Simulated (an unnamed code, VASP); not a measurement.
## Cross-check of InSe between VASP and the unnamed code

Aim: how closely do two programs agree when they are given the same cell, functional and k mesh? The cell is taken from a series of VASP runs on this material, whose earlier steps may have relaxed, scaled or displaced it; both programs get it as it stands.

Main program and level: unnamed code; plane waves, with VASP 6.6.1 beside it; relaxation of cell and atoms at PBEsol.

**1. The structure**

Symmetry: R3m, No. 160, trigonal system. Conventional cell: a = 4.000 Å, b = 4.000 Å, c = 24.950 Å, α = 90.00°, β = 90.00°, γ = 120.00°. Nearest to In lie 3 Se at 2.64 Å and 1 In at 2.80 Å. Nearest to Se lie 3 In at 2.64 Å. Nearest to Se lie 3 In at 2.64 Å. Farther neighbours and most contacts between anions are not listed.

**2. VASP: relaxation of cell and atoms, PBEsol**

The relaxed volume is the usual yardstick between codes: its relative difference is about their pressure difference at one cell divided by the bulk modulus.

Lines of VASP's logs that name or quote its potential files are left out.

The input, INCAR:

```
SYSTEM = InSe
PREC = Accurate
ENCUT = 450
EDIFF = 1E-07
NELM = 100
ISMEAR = 0
SIGMA = 0.03
LREAL = .FALSE.
ALGO = Normal
GGA = PS
NBANDS = 25
LORBIT = 11
LWAVE = .FALSE.
LCHARG = .FALSE.
KPAR = 8
IBRION = 2
NSW = 50
ISIF = 3
EDIFFG = -0.002
```

The input, POSCAR:

```
InSe
1.0
    2.0000000000      1.1547005384      8.3166666667
   -2.0000000000      1.1547005384      8.3166666667
    0.0000000000     -2.3094010768      8.3166666667
In Se
2 2
Direct
    0.8878000000      0.8878000000      0.8878000000
    0.0000000000      0.0000000000      0.0000000000
    0.1700000000      0.1700000000      0.1700000000
    0.3845000000      0.3845000000      0.3845000000
```

The input, KPOINTS:

```
Automatic mesh
0
Gamma
10 10 10
0 0 0
```

The projector-augmented-wave data sets are In_d and Se (PBE family, release 64).

Started as:

```console
mpirun -np 8 vasp_std
```

Numbers of over 12 decimals in the logs are rounded to 6 here.

What it wrote:

```text
[banner, memory and clock lines left out]
running    8 mpi-ranks, on    1 nodes
 distrk:  each k-point on    1 cores,    8 groups
 distr:  one band on    1 cores,    1 groups

 POSCAR found type information on POSCAR InSe
 POSCAR found :  2 types and       4 ions
|                                                                             |
|           W    W    AA    RRRRR   N    N  II  N    N   GGGG   !!!           |
|           W    W   A  A   R    R  NN   N  II  NN   N  G    G  !!!           |
|           W    W  A    A  R    R  N N  N  II  N N  N  G       !!!           |
|           W WW W  AAAAAA  RRRRR   N  N N  II  N  N N  G  GGG   !            |
|           WW  WW  A    A  R   R   N   NN  II  N   NN  G    G                |
|           W    W  A    A  R    R  N    N  II  N    N   GGGG   !!!           |
|                                                                             |
|     For optimal performance we recommend to set                             |
|       NCORE = 2 up to number-of-cores-per-socket                            |
|     NCORE specifies how many cores store one orbital (NPAR=cpu/NCORE).      |
|     This setting can greatly improve the performance of VASP for DFT.       |
|     The default, NCORE=1 might be grossly inefficient on modern             |
|     multi-core architectures or massively parallel machines. Do your        |
|     Unfortunately you need to use the default for GW and RPA                |
|     calculations (for HF NCORE is supported but not extensively tested      |
|     yet).                                                                   |
|                                                                             |

|                                                                             |
|               ----> ADVICE to this user running VASP <----                  |
|                                                                             |
|     You enforced a specific xc type in the INCAR file but a different       |
|     [... a line on the potential file left out ...]
|     I HOPE YOU KNOW WHAT YOU ARE DOING!                                     |
|                                                                             |

 LDA part: xc-table for (Slater+PW92), standard interpolation
 POSCAR, INCAR and KPOINTS ok, starting setup
 FFT: planning ... GRIDC
 FFT: planning ... GRID_SOFT
 FFT: planning ... GRID
 WAVECAR not read
 entering main loop
       N       E                     dE             d eps       ncg     rms          rms(c)
DAV:   1     0.316285627297E+03    0.31629E+03   -0.16065E+04  5800   0.151E+03
DAV:   2     0.190696764395E+02   -0.29722E+03   -0.29080E+03  5959   0.377E+02
DAV:   3    -0.146890731214E+02   -0.33759E+02   -0.33144E+02  7503   0.142E+02
DAV:   4    -0.159944013421E+02   -0.13053E+01   -0.13027E+01  6745   0.304E+01
DAV:   5    -0.160545466644E+02   -0.60145E-01   -0.60137E-01  9377   0.593E+00    0.652E+00
DAV:   6    -0.156248881760E+02    0.42966E+00   -0.93347E-01  7902   0.168E+01    0.394E+00
DAV:   7    -0.155941295989E+02    0.30759E-01   -0.34026E-01  8153   0.469E+00    0.111E+00
DAV:   8    -0.155905759946E+02    0.35536E-02   -0.30408E-02  8751   0.201E+00    0.559E-01
DAV:   9    -0.155906173561E+02   -0.41362E-04   -0.47193E-03  7073   0.496E-01    0.141E-01
DAV:  10    -0.155906319999E+02   -0.14644E-04   -0.31289E-04  8163   0.139E-01    0.700E-02
DAV:  11    -0.155906873978E+02   -0.55398E-04   -0.11707E-04  7024   0.106E-01    0.197E-02
DAV:  12    -0.155906832641E+02    0.41338E-05   -0.15101E-05  9126   0.495E-02    0.128E-02
DAV:  13    -0.155906852173E+02   -0.19532E-05   -0.36761E-06  7351   0.116E-02    0.646E-03
DAV:  14    -0.155906855471E+02   -0.32982E-06   -0.10117E-06  6564   0.125E-02    0.153E-03
DAV:  15    -0.155906855752E+02   -0.28100E-07   -0.69875E-08  4943   0.236E-03
   1 F= -.15590686E+02 E0= -.15590686E+02  d E =-.155907E+02
[... from here on, the cycles between the ionic steps are left out ...]
  10 F= -.15594597E+02 E0= -.15594597E+02  d E =-.296265E-03
  11 F= -.15594975E+02 E0= -.15594975E+02  d E =-.674754E-03
  12 F= -.15595174E+02 E0= -.15595174E+02  d E =-.198066E-03
  13 F= -.15595238E+02 E0= -.15595238E+02  d E =-.262602E-03
  14 F= -.15595238E+02 E0= -.15595238E+02  d E =-.262571E-03
  15 F= -.15595241E+02 E0= -.15595241E+02  d E =-.260990E-05
  16 F= -.15595242E+02 E0= -.15595242E+02  d E =-.425549E-05
  17 F= -.15595242E+02 E0= -.15595242E+02  d E =-.435973E-05
  18 F= -.15595244E+02 E0= -.15595244E+02  d E =-.188269E-05
  19 F= -.15595245E+02 E0= -.15595245E+02  d E =-.257491E-05
 curvature:  -1.58 expect dE=-0.366E-05 dE for cont linesearch -0.118E-08
 trial: gam= 0.66954 g(F)=  0.894E-06 g(S)=  0.143E-05 ort =-0.694E-07 (trialstep = 0.956E+00)
 search vector abs. value=  0.511E-05
 bond charge predicted
       N       E                     dE             d eps       ncg     rms          rms(c)
DAV:   1    -0.155952474205E+02   -0.23735E-05   -0.25090E-04  6967   0.131E-01    0.119E-02
DAV:   2    -0.155952464743E+02    0.94613E-06   -0.15996E-05  8674   0.389E-02    0.442E-03
DAV:   3    -0.155952461424E+02    0.33195E-06   -0.87831E-07  7652   0.989E-03    0.232E-03
DAV:   4    -0.155952461860E+02   -0.43607E-07   -0.17012E-07  4345   0.491E-03
  20 F= -.15595246E+02 E0= -.15595246E+02  d E =-.121225E-05
 trial-energy change:   -0.000001  1 .order   -0.000001   -0.000002   -0.000000
 step:   1.0938(harm=  1.0938)  dis= 0.00034  next Energy=   -15.595246 (dE=-0.124E-05)
 reached required accuracy - stopping structural energy minimisation
```

Parts of OUTCAR (step 2):

```text
ion  position               nearest neighbor table
   1  0.888  0.888  0.888-   3 2.64   3 2.64   3 2.64   2 2.80
   2  0.000  0.000  0.000-   4 2.64   4 2.64   4 2.64   1 2.80
   3  0.170  0.170  0.170-   1 2.64   1 2.64   1 2.64
   4  0.385  0.385  0.385-   2 2.64   2 2.64   2 2.64

  LATTYP: Found a trigonal (rhomboedric) cell.
 ALAT       =     8.6313543421
 COS(alpha) =     0.8926178500

 Subroutine GETGRP returns: Found  6 space group operations
 (whereof  6 operations were pure point group operations)

The static configuration has the point symmetry C_3v.

 Found    116 irreducible k-points:

   k-points           NKPTS =    116   k-points in BZ     NKDIM =    116   number of bands    NBANDS=     25

   dimension x,y,z NGX =    60 NGY =   60 NGZ =   60
   dimension x,y,z NGXF=   120 NGYF=  120 NGZF=  120

   ENCUT  =  450.0 eV  33.07 Ry    5.75 a.u.  14.93 14.93 14.93*2*pi/ulx,y,z

   NELECT =      38.0000    total number of electrons

 k-points in reciprocal lattice and weights: Automatic mesh
   0.00000000  0.00000000  0.00000000       0.001
   0.10000000  0.00000000  0.00000000       0.006
   0.20000000  0.00000000  0.00000000       0.006
   0.30000000  0.00000000  0.00000000       0.006
   0.40000000  0.00000000  0.00000000       0.006
   0.50000000  0.00000000  0.00000000       0.003
   0.10000000  0.10000000  0.00000000       0.006
   0.20000000  0.10000000 -0.00000000       0.012
   0.30000000  0.10000000  0.00000000       0.012
[...]
-0.40000000  0.50000000  0.40000000       0.006
   0.50000000  0.50000000  0.50000000       0.001

 average (electrostatic) potential at core
       1 -97.0589       2 -97.0588       3 -54.0813       4 -54.0804

 E-fermi :   4.0450

 k-point     1 :       0.0000    0.0000    0.0000
  band No.  band energies     occupation
    ...
     15       2.3796      2.00000
     16       2.6433      2.00000
     17       2.6433      2.00000
     18       2.7288      2.00000
     19       2.7288      2.00000
     20       5.5504      0.00000
     21       5.9230      0.00000
     22       8.2225      0.00000
     23       8.2225      0.00000
     24       9.1463      0.00000
    ...

 k-point     2 :       0.1000    0.0000    0.0000
  band No.  band energies     occupation
    ...
     15       1.8640      2.00000
     16       2.3635      2.00000
     17       2.5113      2.00000
     18       2.6212      2.00000
     19       2.7727      2.00000
     20       5.8152      0.00000
     21       6.4468      0.00000
     22       7.6703      0.00000
     23       8.3241      0.00000
     24       8.8972      0.00000
    ...

 k-point     3 :       0.2000    0.0000    0.0000
  band No.  band energies     occupation
    ...
     15       0.8752      2.00000
     16       2.0045      2.00000
     17       2.2154      2.00000
     18       2.3447      2.00000
     19       2.8951      2.00000
     20       6.0379      0.00000
     21       6.3265      0.00000
     22       7.7750      0.00000
     23       8.2319      0.00000
     24       8.5133      0.00000
    ...

  Total        0.0004272      0.0004272      0.0008927      0.0000000     -0.0000000      0.0000000
  in kB        0.0058312      0.0058312      0.0121850      0.0000000     -0.0000000      0.0000000
  external PRESSURE =       0.0079492 kB  Pullay stress =       0.0000000 kB

  energy-cutoff  :      450.00
  volume of cell :      117.38
      direct lattice vectors                 reciprocal lattice vectors
     2.005447883  1.157845875  8.425436721     0.249320865  0.143945468  0.039562737
    -2.005447883  1.157845875  8.425436721    -0.249320865  0.143945468  0.039562737
    -0.000000000 -2.315691750  8.425436721     0.000000000 -0.287890936  0.039562737

 POSITION                                       TOTAL-FORCE (eV/Angst)
 -----------------------------------------------------------------------------------
     -0.00000      0.00000     22.46981        -0.000000      0.000000      0.001197
     -0.00000      0.00000     25.24691        -0.000000     -0.000000      0.000409
     -0.00000      0.00000      4.34028         0.000000     -0.000000     -0.000416
     -0.00000      0.00000      9.67533         0.000000      0.000000     -0.001191
 -----------------------------------------------------------------------------------
    total drift:                                0.000000      0.000000      0.000158

  FREE ENERGIE OF THE ION-ELECTRON SYSTEM (eV)
  ---------------------------------------------------
  free  energy   TOTEN  =       -15.5952461860 eV

  energy  without entropy=      -15.5952461860  energy(sigma->0) =      -15.59524619

 reached required accuracy - stopping structural energy minimisation

 total charge
# of ion       s       p       d       tot
------------------------------------------
    1        0.859   0.675   9.885  11.418
    2        0.859   0.674   9.885  11.417
    3        1.475   2.322   0.023   3.820
    4        1.475   2.321   0.023   3.820
--------------------------------------------------
tot          4.667   5.992  19.815  30.475

[... 3 further parts left out ...]
```

The run keeps the 6 symmetry operations of its start, so it cannot find a distortion of lower symmetry.

[end of part 1 of 2]

[Lines on the potential files, build, host, timing and source positions are cut from VASP's logs without a mark.]

[Logs are printed without paths, hosts, clocks, repeated set-up lines and the standing remarks that a program may print on its own settings, such as how far it seeks lower states.]

[Hosts, paths, dates, database ids (printed as entryN), source tags and the programs' standing remarks are cut or masked in the printed files.]
